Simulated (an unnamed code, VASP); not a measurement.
**Cross-check of TaC between VASP and the unnamed code**

Aim: how closely do two programs agree when they are given the same cell, functional and k mesh? The cell is taken from a series of runs on this material, whose earlier steps may have relaxed, scaled, displaced or heated it; both programs get it as it stands.

Method: plane waves, with VASP 6.6.1 beside it; PBEsol, in the unnamed code.

### Step 1. The structure

Symmetry: R-3m, No. 166, trigonal system. The conventional cell has a = 3.265 Å, b = 3.265 Å, c = 7.474 Å, α = 90.00°, β = 90.00°, γ = 120.00°. Nearest to C lie 6 Ta at 2.26 Å. Ta has 6 C at 2.26 Å nearest. Farther neighbours are not listed.

As a file:

```cif
data_structure
_symmetry_space_group_name_H-M 'R-3m:H'
_symmetry_Int_Tables_number 166
_cell_length_a 3.2648
_cell_length_b 3.2648
_cell_length_c 7.4745
_cell_angle_alpha 90.000
_cell_angle_beta 90.000
_cell_angle_gamma 120.000
_cell_volume 69.00
loop_
_atom_site_label
_atom_site_type_symbol
_atom_site_symmetry_multiplicity
_atom_site_Wyckoff_symbol
_atom_site_fract_x
_atom_site_fract_y
_atom_site_fract_z
_atom_site_occupancy
C1 C 3 b 0.33333 0.66667 0.16667 1
Ta1 Ta 3 a 0.00000 0.00000 0.00000 1
```

### Step 2. VASP: zone-centre phonons, PBEsol

Second derivatives magnify differences that forces hide, and they need a tight electronic threshold.

Lines of VASP's logs that name or quote its potential files are left out.

INCAR reads:

```
SYSTEM = TaC
PREC = Accurate
ENCUT = 600
EDIFF = 1E-08
NELM = 120
ISMEAR = 1
SIGMA = 0.2
LREAL = .FALSE.
ALGO = Normal
GGA = PS
NBANDS = 13
LASPH = .TRUE.
LORBIT = 11
LWAVE = .FALSE.
LCHARG = .FALSE.
ISIF = 2
IBRION = 8
GGA_COMPAT = .FALSE.
KPAR = 2
```

POSCAR reads:

```
TaC
1.0
   -0.1005684464      2.2079834215      2.2079834215
    2.2079834215     -0.1005684464      2.2079834215
    2.2079834215      2.2079834215     -0.1005684464
C Ta
1 1
Direct
    0.5000000000      0.5000000000      0.5000000000
    0.0000000000      0.0000000000      0.0000000000
```

KPOINTS reads:

```
Automatic mesh
0
Gamma
16 16 16
0 0 0
```

Potentials, in the order of the species: C and Ta_pv (PBE family, release 64).

On the command line:

```console
mpirun -np 2 vasp_std
```

Numbers of over 12 decimals in the logs are rounded to 6 here.

The program printed:

```text
[banner, memory and clock lines left out]
running    2 mpi-ranks, on    1 nodes
 distrk:  each k-point on    1 cores,    2 groups
 distr:  one band on    1 cores,    1 groups

 POSCAR found type information on POSCAR C Ta
 POSCAR found :  2 types and       2 ions
|                                                                             |
|               ----> ADVICE to this user running VASP <----                  |
|                                                                             |
|     You enforced a specific xc type in the INCAR file but a different       |
|     [... a line on the potential file left out ...]
|     I HOPE YOU KNOW WHAT YOU ARE DOING!                                     |
|                                                                             |

 LDA part: xc-table for (Slater+PW92), standard interpolation
 POSCAR, INCAR and KPOINTS ok, starting setup
 FFT: planning ... GRIDC
 FFT: planning ... GRID_SOFT
 FFT: planning ... GRID
 WAVECAR not read
 entering main loop
       N       E                     dE             d eps       ncg     rms          rms(c)
DAV:   1     0.861624363619E+02    0.86162E+02   -0.86242E+03 10842   0.125E+03
DAV:   2    -0.235530737380E+02   -0.10972E+03   -0.10480E+03 13078   0.315E+02
DAV:   3    -0.266391779547E+02   -0.30861E+01   -0.30433E+01 13454   0.467E+01
DAV:   4    -0.266638048814E+02   -0.24627E-01   -0.24619E-01 11862   0.442E+00
DAV:   5    -0.266639716504E+02   -0.16677E-03   -0.16676E-03 13219   0.337E-01    0.228E+01
DAV:   6    -0.234902131953E+02    0.31738E+01   -0.86922E+00 12712   0.260E+01    0.836E+00
DAV:   7    -0.234356225844E+02    0.54591E-01   -0.42154E-01 12322   0.504E+00    0.554E+00
DAV:   8    -0.234047846431E+02    0.30838E-01   -0.12924E-01 12942   0.276E+00    0.108E+00
DAV:   9    -0.233994517842E+02    0.53329E-02   -0.15373E-02 12727   0.793E-01    0.132E-01
DAV:  10    -0.233993990114E+02    0.52773E-04   -0.83744E-04 13699   0.345E-01    0.448E-02
DAV:  11    -0.233993439370E+02    0.55074E-04   -0.10387E-04 12927   0.949E-02    0.975E-03
DAV:  12    -0.233993442626E+02   -0.32556E-06   -0.10626E-05 12877   0.281E-02    0.369E-03
DAV:  13    -0.233993438824E+02    0.38021E-06   -0.15336E-07 13192   0.383E-03    0.325E-03
DAV:  14    -0.233993438568E+02    0.25557E-07   -0.91298E-08 12992   0.229E-03    0.280E-04
DAV:  15    -0.233993438588E+02   -0.19988E-08   -0.19397E-09  5771   0.402E-04
   1 F= -.23399344E+02 E0= -.23399551E+02  d E =0.622707E-03
 Linear response reoptimize wavefunctions to high precision
DAV:   1    -0.233993438592E+02   -0.40927E-09   -0.21376E-10  6551   0.136E-04
DAV:   2    -0.233993438592E+02    0.22737E-12   -0.26051E-11  5506   0.433E-05
 Linear response DOF=           2
 Linear response progress:
  Degree of freedom:   1/  2
       N       E                     dE             d eps       ncg     rms          rms(c)
RMM:   1    -0.122412281753E+00   -0.12241E+00    0.34584E-02 63544   0.207E+00
RMM:   2    -0.118446990442E+00    0.39653E-02   -0.33487E-03 49629   0.393E-01    0.140E-01
RMM:   3    -0.118790912465E+00   -0.34392E-03   -0.75559E-04 44284   0.171E-01    0.666E-02
RMM:   4    -0.119591336157E+00   -0.80042E-03   -0.39250E-04 47073   0.118E-01    0.171E-02
RMM:   5    -0.119623700120E+00   -0.32364E-04   -0.16289E-05 51257   0.315E-02    0.291E-03
RMM:   6    -0.119628511344E+00   -0.48112E-05   -0.12470E-06 50715   0.741E-03    0.121E-03
RMM:   7    -0.119620635828E+00    0.78755E-05   -0.14848E-07 53115   0.231E-03    0.216E-04
RMM:   8    -0.119622400364E+00   -0.17645E-05   -0.29171E-08 54140   0.714E-04    0.116E-04
RMM:   9    -0.119621585937E+00    0.81443E-06    0.27819E-09 53842   0.255E-04    0.176E-05
RMM:  10    -0.119621447330E+00    0.13861E-06   -0.14819E-08 59244   0.823E-05    0.860E-06
RMM:  11    -0.119621506909E+00   -0.59579E-07   -0.60635E-09 56092   0.246E-05    0.177E-06
RMM:  12    -0.119621517914E+00   -0.11005E-07    0.28715E-09 53854   0.845E-06    0.716E-07
RMM:  13    -0.119621513437E+00    0.44767E-08   -0.39562E-10 34696   0.299E-06    0.398E-07
 first order change of Fermi-energy  -0.19893E-04
 force on displaced ion       1 direction 1 : -10.567  -0.311  -0.311
 Linear response progress:
  Degree of freedom:   2/  2
       N       E                     dE             d eps       ncg     rms          rms(c)
RMM:   1    -0.143519539921E+00   -0.14352E+00    0.10997E+01 29163   0.269E+01
RMM:   2    -0.172379415413E+00   -0.28860E-01   -0.29454E-02 44924   0.165E+00    0.119E-01
RMM:   3    -0.171345671551E+00    0.10337E-02   -0.18255E-03 53593   0.309E-01    0.575E-02
RMM:   4    -0.170566393325E+00    0.77928E-03   -0.26220E-04 57942   0.124E-01    0.210E-02
RMM:   5    -0.170308237211E+00    0.25816E-03   -0.26313E-05 58425   0.291E-02    0.464E-03
RMM:   6    -0.170295511249E+00    0.12726E-04   -0.45911E-06 56109   0.989E-03    0.101E-03
RMM:   7    -0.170291038744E+00    0.44725E-05   -0.27157E-06 59536   0.345E-03    0.411E-04
RMM:   8    -0.170291994834E+00   -0.95609E-06   -0.81084E-07 58810   0.144E-03    0.120E-04
RMM:   9    -0.170293219205E+00   -0.12244E-05   -0.59430E-07 58368   0.667E-04    0.511E-05
RMM:  10    -0.170293751729E+00   -0.53252E-06   -0.30430E-07 55980   0.374E-04    0.204E-05
RMM:  11    -0.170294037615E+00   -0.28589E-06   -0.13363E-07 57620   0.221E-04    0.890E-06
RMM:  12    -0.170294026260E+00    0.11355E-07   -0.94185E-08 56785   0.120E-04    0.226E-06
RMM:  13    -0.170294031196E+00   -0.49353E-08   -0.56880E-08 59501   0.676E-05    0.294E-06
 first order change of Fermi-energy   0.38053E-03
 force on displaced ion       2 direction 1 : -10.569  -0.311  -0.311
 Linear response finished
```

Parts of OUTCAR (step 2):

```text
ion  position               nearest neighbor table
   1  0.500  0.500  0.500-   2 2.26   2 2.26   2 2.26   2 2.26   2 2.26   2 2.26
   2  0.000  0.000  0.000-   1 2.26   1 2.26   1 2.26   1 2.26   1 2.26   1 2.26

  LATTYP: Found a trigonal (rhomboedric) cell.
 ALAT       =     3.1241791869
 COS(alpha) =     0.4539814422

 Subroutine GETGRP returns: Found 12 space group operations
 (whereof 12 operations were pure point group operations)

The static configuration has the point symmetry D_3d.

 Found    417 irreducible k-points:

   k-points           NKPTS =    417   k-points in BZ     NKDIM =    417   number of bands    NBANDS=     13

   dimension x,y,z NGX =    28 NGY =   28 NGZ =   28
   dimension x,y,z NGXF=    56 NGYF=   56 NGZF=   56

   ENCUT  =  600.0 eV  44.10 Ry    6.64 a.u.   6.24  6.24  6.24*2*pi/ulx,y,z

   NELECT =      15.0000    total number of electrons

 k-points in reciprocal lattice and weights: Automatic mesh
   0.00000000  0.00000000  0.00000000       0.000
   0.06250000 -0.00000000 -0.00000000       0.001
   0.12500000 -0.00000000 -0.00000000       0.001
   0.18750000  0.00000000  0.00000000       0.001
   0.25000000 -0.00000000 -0.00000000       0.001
   0.31250000 -0.00000000 -0.00000000       0.001
   0.37500000  0.00000000  0.00000000       0.001
   0.43750000  0.00000000  0.00000000       0.001
   0.50000000 -0.00000000 -0.00000000       0.001
[...]
-0.43750000  0.50000000  0.43750000       0.001
   0.50000000  0.50000000  0.50000000       0.000

 average (electrostatic) potential at core
       1 -47.3281       2 -35.5571

  Total       -2.1050742     -2.1050742     -2.1050742      1.0940927      1.0940927      1.0940927
  in kB     -146.6485665   -146.6485665   -146.6485665     76.2192225     76.2192225     76.2192225
  external PRESSURE =    -146.6485665 kB  Pullay stress =       0.0000000 kB

  energy-cutoff  :      600.00
  volume of cell :       23.00
      direct lattice vectors                 reciprocal lattice vectors
    -0.100568446  2.207983421  2.207983421    -0.211538553  0.221633434  0.221633434
     2.207983421 -0.100568446  2.207983421     0.221633434 -0.211538553  0.221633434
     2.207983421  2.207983421 -0.100568446     0.221633434  0.221633434 -0.211538553

 POSITION                                       TOTAL-FORCE (eV/Angst)
 -----------------------------------------------------------------------------------
      2.15770      2.15770      2.15770        -0.000000      0.000000      0.000000
      0.00000      0.00000      0.00000         0.000000      0.000000     -0.000000
 -----------------------------------------------------------------------------------
    total drift:                                0.000000      0.000000      0.000000

 Eigenvectors and eigenvalues of the dynamical matrix
 ----------------------------------------------------

   1 f  =   15.580991 THz    97.898253 2PiTHz  519.725914 cm-1    64.437772 meV
             X         Y         Z           dx          dy          dz
      2.157699  2.157699  2.157699    -0.559086   -0.559086   -0.559086
      0.000000  0.000000  0.000000     0.144068    0.144068    0.144068

   2 f  =   14.917833 THz    93.731507 2PiTHz  497.605334 cm-1    61.695171 meV
             X         Y         Z           dx          dy          dz
      2.157699  2.157699  2.157699     0.599189   -0.746361    0.147172
      0.000000  0.000000  0.000000    -0.154391    0.192312   -0.037921

   3 f  =   14.917833 THz    93.731507 2PiTHz  497.605334 cm-1    61.695171 meV
             X         Y         Z           dx          dy          dz
      2.157699  2.157699  2.157699     0.515881    0.260972   -0.776854
      0.000000  0.000000  0.000000    -0.132925   -0.067244    0.200169

   4 f/i=    0.000367 THz     0.002304 2PiTHz    0.012233 cm-1     0.001517 meV
             X         Y         Z           dx          dy          dz
      2.157699  2.157699  2.157699    -0.187255    0.024125    0.163131
      0.000000  0.000000  0.000000    -0.726737    0.093627    0.633110

   5 f/i=    0.000367 THz     0.002304 2PiTHz    0.012233 cm-1     0.001517 meV
             X         Y         Z           dx          dy          dz
      2.157699  2.157699  2.157699     0.080255   -0.202296    0.122040
      0.000000  0.000000  0.000000     0.311471   -0.785108    0.473638

   6 f/i=    0.000665 THz     0.004181 2PiTHz    0.022197 cm-1     0.002752 meV
             X         Y         Z           dx          dy          dz
      2.157699  2.157699  2.157699    -0.144068   -0.144068   -0.144068
      0.000000  0.000000  0.000000    -0.559086   -0.559086   -0.559086

 ELASTIC MODULI CONTR FROM IONIC RELAXATION (kBar)
 Direction    XX          YY          ZZ          XY          YZ          ZX
 --------------------------------------------------------------------------------
 XX           0.0000      0.0000      0.0000      0.0000      0.0000      0.0000
 YY           0.0000      0.0000      0.0000      0.0000      0.0000      0.0000
 ZZ           0.0000      0.0000      0.0000      0.0000      0.0000      0.0000
 XY           0.0000      0.0000      0.0000      0.0000      0.0000      0.0000
 YZ           0.0000      0.0000      0.0000      0.0000      0.0000      0.0000
 ZX           0.0000      0.0000      0.0000      0.0000      0.0000      0.0000
 --------------------------------------------------------------------------------
```

This run has no spin polarisation. Its electron count is odd, so without a moment it is a metal by construction. Energies printed during the response cycles are not total energies of the cell.

(Part 1 of 2 ends here.)

[Lines on the potential files, build, host, timing and source positions are cut from VASP's logs without a mark.]

[Logs are printed without paths, hosts, clocks, repeated set-up lines and the standing remarks that a program may print on its own settings, such as how far it seeks lower states.]

[Hosts, paths, dates, database ids (printed as entryN), source tags and the programs' standing remarks are cut or masked in the printed files.]

[VASP runs that did not converge can be left out without a line of their own.]
